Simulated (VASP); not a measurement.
# AlN (Fm-3m) in VASP: single point with LDA

Aim: the single point of AlN with LDA.

Program: VASP 6.6.1. These are calculated values, not measurements. Logs are shortened: lines on timing, memory, paths and dates and some standing lists are left out, and cuts for length are marked.

**1. The cell of the first run**

It takes space group Fm-3m (No. 225, cubic). Conventional cell: a = 4.035 Å, b = 4.035 Å, c = 4.035 Å, α = 90.00°, β = 90.00°, γ = 90.00°. Within 2.7 Å of Al (site symmetry m-3m) lie 6 N at 2.02 Å. Within 2.7 Å of N (site symmetry m-3m) lie 6 Al at 2.02 Å.

**2. Single point, LDA**

Input file INCAR:

```
  PREC = Accurate
  ENCUT = 520
  EDIFF = 1E-6
  ISMEAR = 0
  SIGMA = 0.01
  LREAL = F
  LASPH = T
  NELM = 100
  ALGO = Normal
  ISIF = 2
  LWAVE = F
  LCHARG = F
  NBANDS = 11
  LUSENCCL = F
```

Input file KPOINTS:

```
Automatic mesh
0
Gamma
  7 7 7
```

Input file POSCAR:

```
AlN
1.0
    0.0000000000      2.0174691664      2.0174691664
    2.0174691664      0.0000000000      2.0174691664
    2.0174691664      2.0174691664      0.0000000000
Al N
1 1
Direct
    0.0000000000      0.0000000000      0.0000000000
    0.5000000000      0.5000000000      0.5000000000
```

Potentials or basis: VASP PAW LDA potentials, release 64 (Al, N).

Launch:

```bash
$ cat potpaw_LDA.64/Al/POTCAR potpaw_LDA.64/N/POTCAR > POTCAR
$ mpirun -np 1 vasp_std > vasp.out
```

OUTCAR:

```text
PREC = Accurate
   ENCUT = 520
   EDIFF = 1E-6
   ISMEAR = 0
   LREAL = F
   LASPH = T
   NELM = 100
   ISIF = 2

 ion  position               nearest neighbor table
   1  0.000  0.000  0.000-   2 2.02   2 2.02   2 2.02   2 2.02   2 2.02   2 2.02
   2  0.500  0.500  0.500-   1 2.02   1 2.02   1 2.02   1 2.02   1 2.02   1 2.02

  LATTYP: Found a face centered cubic cell.
 ALAT       =     4.0349383328

  Lattice vectors:

 A1 = (   0.0000000000,   2.0174691664,   2.0174691664)
 A2 = (   2.0174691664,   0.0000000000,   2.0174691664)
 A3 = (   2.0174691664,   2.0174691664,   0.0000000000)

Analysis of symmetry for initial positions (statically):
=====================================================================
 Subroutine PRICEL returns:
 Original cell was already a primitive cell.

 Routine SETGRP: Setting up the symmetry group for a
 face centered cubic supercell.

 Subroutine GETGRP returns: Found 48 space group operations
 (whereof 48 operations were pure point group operations)
 out of a pool of 48 trial point group operations.

The static configuration has the point symmetry O_h .

Analysis of symmetry for dynamics (positions and initial velocities):
=====================================================================
 Subroutine PRICEL returns:
 Original cell was already a primitive cell.

 Routine SETGRP: Setting up the symmetry group for a
 face centered cubic supercell.

 Subroutine GETGRP returns: Found 48 space group operations
 (whereof 48 operations were pure point group operations)
 out of a pool of 48 trial point group operations.

The dynamic configuration has the point symmetry O_h .

 Subroutine INISYM returns: Found 48 space group operations
 (whereof 48 operations are pure point group operations),
 and found     1 'primitive' translations

----------------------------------------------------------------------------------------

                                     Primitive cell

  volume of cell :      16.4229

  direct lattice vectors                    reciprocal lattice vectors
     0.000000000  2.017469166  2.017469166    -0.247835262  0.247835262  0.247835262
     2.017469166  0.000000000  2.017469166     0.247835262 -0.247835262  0.247835262
     2.017469166  2.017469166  0.000000000     0.247835262  0.247835262 -0.247835262

  length of vectors
     2.853132257  2.853132257  2.853132257     0.429263266  0.429263266  0.429263266

  position of ions in fractional coordinates (direct lattice)
     0.000000000  0.000000000  0.000000000
     0.500000000  0.500000000  0.500000000

  ion indices of the primitive-cell ions
   primitive index   ion index
                 1           1
                 2           2

----------------------------------------------------------------------------------------

 KPOINTS: Automatic mesh

Automatic generation of k-mesh.
 Grid dimensions read from file:
 generate k-points for:    7    7    7

 Generating k-lattice:

  Cartesian coordinates                     Fractional coordinates (reciprocal lattice)
    -0.035405037  0.035405037  0.035405037     0.142857143  0.000000000  0.000000000
     0.035405037 -0.035405037  0.035405037     0.000000000  0.142857143  0.000000000
     0.035405037  0.035405037 -0.035405037     0.000000000  0.000000000  0.142857143

  Length of vectors
     0.061323324  0.061323324  0.061323324

  Shift w.r.t. Gamma in fractional coordinates (k-lattice)
     0.000000000  0.000000000  0.000000000

 Subroutine IBZKPT returns following result:
 ===========================================

 Found     20 irreducible k-points:

 Following reciprocal coordinates:
            Coordinates               Weight
  0.000000  0.000000  0.000000      1.000000
  0.142857  0.000000  0.000000      8.000000
  0.285714  0.000000  0.000000      8.000000
  0.428571  0.000000  0.000000      8.000000
  0.142857  0.142857  0.000000      6.000000
  0.285714  0.142857  0.000000     24.000000
[... 12 lines left out ...]
 -0.428571  0.428571  0.142857     24.000000
 -0.285714  0.428571  0.142857     24.000000
   k-points           NKPTS =     20   k-points in BZ     NKDIM =     20   number of bands    NBANDS=     11
   number of dos      NEDOS =    301   number of ions     NIONS =      2
   total plane-waves  NPLWV =  13824
   dimension x,y,z NGX =    24 NGY =   24 NGZ =   24
   dimension x,y,z NGXF=    48 NGYF=   48 NGZF=   48
   ions per type =               1   1
   NGX,Y,Z   is equivalent  to a cutoff of  13.98, 13.98, 13.98 a.u.
   NGXF,Y,Z  is equivalent  to a cutoff of  27.97, 27.97, 27.97 a.u.
 SYSTEM =  unknown system
   PREC   = accura    normal or accurate (medium, high low for compatibility)
   ISTART =      0    job   : 0-new  1-cont  2-samecut
   ICHARG =      2    charge: 1-file 2-atom 10-const
   ISPIN  =      1    spin polarized calculation?
   LNONCOLLINEAR =      F non collinear calculations
   LSORBIT =      F    spin-orbit coupling
   LASPH  =      T    aspherical Exc in radial PAW
   ENCUT  =  520.0 eV  38.22 Ry    6.18 a.u.   5.30  5.30  5.30*2*pi/ulx,y,z
   NELM   =    100;   NELMIN=  2; NELMDL= -5     # of ELM steps
   EDIFF  = 0.1E-05   stopping-criterion for ELM
   LREAL  =      F    real-space projection
   EDIFFG = 0.1E-04   stopping-criterion for IOM
   NSW    =      0    number of steps for IOM
   IBRION =     -1    ionic relax: 0-MD 1-quasi-New 2-CG
   NFREE  =      0    steps in history (QN), initial steepest desc. (CG)
   ISIF   =      2    stress and relaxation
   ISYM   =      2    0-nonsym 1-usesym 2-fastsym
   POTIM  = 0.5000    time-step for ionic-motion
   TEBEG  =    0.0;   TEEND  =   0.0 temperature during run
   PSTRESS=    0.0 pullay stress
   NELECT =       8.0000    total number of electrons
   NUPDOWN=      -1.0000    fix difference up-down
   EMIN   =  10.00;   EMAX   =-10.00  energy-range for DOS
   EFERMI =   0.00;   METHOD = LEGACY
   ISMEAR =     0;   SIGMA  =   0.01  broadening in eV -4-tet -1-fermi 0-gaus
   EFERMI_NEDOS =   21; number of points for ismear=-14 and -15
   IALGO  =     38    algorithm
   IMIX   =      4    mixing-type and parameters
     AMIX     =   0.40;   BMIX     =  1.00
     AMIX_MAG =   1.60;   BMIX_MAG =  1.00
  volume/ion in A,a.u.               =       8.21        55.41
  Fermi-wavevector in a.u.,A,eV,Ry     =   1.288115  2.434184 22.575329  1.659240
  Thomas-Fermi vector in A             =   2.420088
   LORBIT       =      0    0 simple, 1 ext, 2 COOP (PROOUT), +10 PAW based schemes
   GGA     = CA    functional components
   LHFCALC =     F    Hartree Fock is set to
   AEXX    =    0.0000 exact exchange contribution
   IVDW    =     0    specifies the selected vdW correction
   LEPSILON=     F    determine dielectric tensor
   LRPA    =     F    only Hartree local field effects (RPA)
 non-spin polarized calculation
 Gauss-broadening in eV      SIGMA  =   0.01
  energy-cutoff  :      520.00
  volume of cell :       16.42
 maximum number of plane-waves:       459
 NGX is ok and might be reduce to    24
   NGX = 11   NGY = 11   NGZ = 11

 number of electron       8.0000000 magnetization

 Free energy of the ion-electron system (eV)
  ---------------------------------------------------
  ext. energy  EPLUGINS =         0.00000000
  ---------------------------------------------------
  free energy    TOTEN  =       -16.22610415 eV

  energy without entropy =      -16.22610415  energy(sigma->0) =      -16.22610415

 E-fermi :   9.8448     XC(G=0): -12.6027

 val. band max:        9.7932716898   @ k =   0.0000   0.0000   0.0000
 cond. band min:      14.6309412670   @ k =   0.4286   0.4286   0.0000
 fundamental gap:      4.8376695772
 Fermi energy:         9.8448300307

 k-point     1 :       0.0000    0.0000    0.0000
  band No.  band energies     occupation
      1      -7.6721      2.00000
      2       9.7933      2.00000
      3       9.7933      2.00000
      4       9.7933      2.00000
      5      15.6541      0.00000
      6      21.8337      0.00000
      7      21.8337      0.00000
      8      21.8337      0.00000
      9      27.0741      0.00000
     10      27.4692      0.00000
     11      27.4692      0.00000

 k-point     2 :       0.1429    0.0000    0.0000
  band No.  band energies     occupation
      1      -7.2493      2.00000
      2       7.9391      2.00000
      3       9.5533      2.00000
      4       9.5533      2.00000
      5      16.6092      0.00000
      6      20.5588      0.00000
      7      22.3227      0.00000
      8      22.3227      0.00000
      9      25.3299      0.00000
     10      25.3299      0.00000
     11      27.6582      0.00000

 k-point     3 :       0.2857    0.0000    0.0000
  band No.  band energies     occupation
      1      -6.0672      2.00000
      2       4.6186      2.00000
      3       9.0787      2.00000
      4       9.0787      2.00000
      5      16.5760      0.00000
      6      21.2884      0.00000
      7      21.6764      0.00000
      8      21.6764      0.00000
      9      26.4805      0.00000
     10      26.4805      0.00000
     11      26.4904      0.00000

 k-point     4 :       0.4286    0.0000    0.0000
  band No.  band energies     occupation
      1      -4.6130      2.00000
      2       1.8807      2.00000
      3       8.7465      2.00000
      4       8.7465      2.00000
      5      16.0344      0.00000
      6      20.7694      0.00000
      7      20.7694      0.00000
      8      22.7878      0.00000
      9      25.7925      0.00000
     10      29.5525      0.00000
     11      29.5525      0.00000
[... 183 lines left out ...]
 k-point    18 :      -0.4286    0.2857    0.1429
  band No.  band energies     occupation
      1      -3.8953      2.00000
      2       2.8697      2.00000
      3       5.6742      2.00000
      4       7.5977      2.00000
      5      18.0185      0.00000
      6      18.7408      0.00000
      7      21.0521      0.00000
      8      23.0040      0.00000
      9      27.2948      0.00000
     10      29.2331      0.00000
     11      32.8099      0.00000

 k-point    19 :      -0.4286    0.4286    0.1429
  band No.  band energies     occupation
      1      -3.4922      2.00000
      2       3.1180      2.00000
      3       5.6831      2.00000
      4       6.5220      2.00000
      5      16.3977      0.00000
      6      17.4837      0.00000
      7      22.0437      0.00000
      8      24.2844      0.00000
      9      27.1845      0.00000
     10      31.7089      0.00000
     11      34.8227      0.00000

 k-point    20 :      -0.2857    0.4286    0.1429
  band No.  band energies     occupation
      1      -3.2339      2.00000
      2       3.7287      2.00000
      3       3.9880      2.00000
      4       6.6169      2.00000
      5      17.1958      0.00000
      6      19.7591      0.00000
      7      21.3490      0.00000
      8      22.6138      0.00000
      9      27.6836      0.00000
     10      29.5637      0.00000
     11      35.4714      0.00000

------------------------ aborting loop because EDIFF is reached ----------------------------------------

  FORCE on cell =-STRESS in cart. coord.  units (eV):
  Direction    XX          YY          ZZ          XY          YZ          ZX
  --------------------------------------------------------------------------------------
  -------------------------------------------------------------------------------------
  Total       -0.4300487     -0.4300487     -0.4300487     -0.0000000     -0.0000000     -0.0000000
  in kB      -41.9543977    -41.9543977    -41.9543977     -0.0000000     -0.0000000     -0.0000000
  external PRESSURE =     -41.9543977 kB  Pullay stress =       0.0000000 kB

 VOLUME and BASIS-vectors are now :
 -----------------------------------------------------------------------------
  energy-cutoff  :      520.00
  volume of cell :       16.42
      direct lattice vectors                 reciprocal lattice vectors
     0.000000000  2.017469166  2.017469166    -0.247835262  0.247835262  0.247835262
     2.017469166  0.000000000  2.017469166     0.247835262 -0.247835262  0.247835262
     2.017469166  2.017469166  0.000000000     0.247835262  0.247835262 -0.247835262

 POSITION                                       TOTAL-FORCE (eV/Angst)
 -----------------------------------------------------------------------------------
      0.00000      0.00000      0.00000         0.000000      0.000000      0.000000
      2.01747      2.01747      2.01747         0.000000     -0.000000     -0.000000
 -----------------------------------------------------------------------------------
    total drift:                               -0.000000     -0.000000      0.000000

  FREE ENERGIE OF THE ION-ELECTRON SYSTEM (eV)
  ---------------------------------------------------
  free  energy   TOTEN  =       -16.2261041519 eV

  energy  without entropy=      -16.2261041519  energy(sigma->0) =      -16.22610415
```

Run time: 5.3 s. Hardware: 1 × NVIDIA H100 80GB with 1 thread of Intel Xeon Platinum 8481C at 2.70GHz (Sapphire Rapids), shared host; peak memory 1.1 GiB.

Results:

- Free energy: -16.2261 eV
- Pressure: -4.2 GPa
- Band gap on the k mesh: 4.84 eV (least direct gap 5.86 eV)

Levels at points of the mesh, in eV from the valence-band top:
```csv
k point,band 2,band 3,band 4,band 5,band 6,band 7
"(0.00, 0.00, 0.00)",0.00,0.00,0.00,5.86,12.04,12.04
```

Caveat: the cell stands under tension; an odd mesh through Γ misses points on the zone boundary, where band edges can lie.
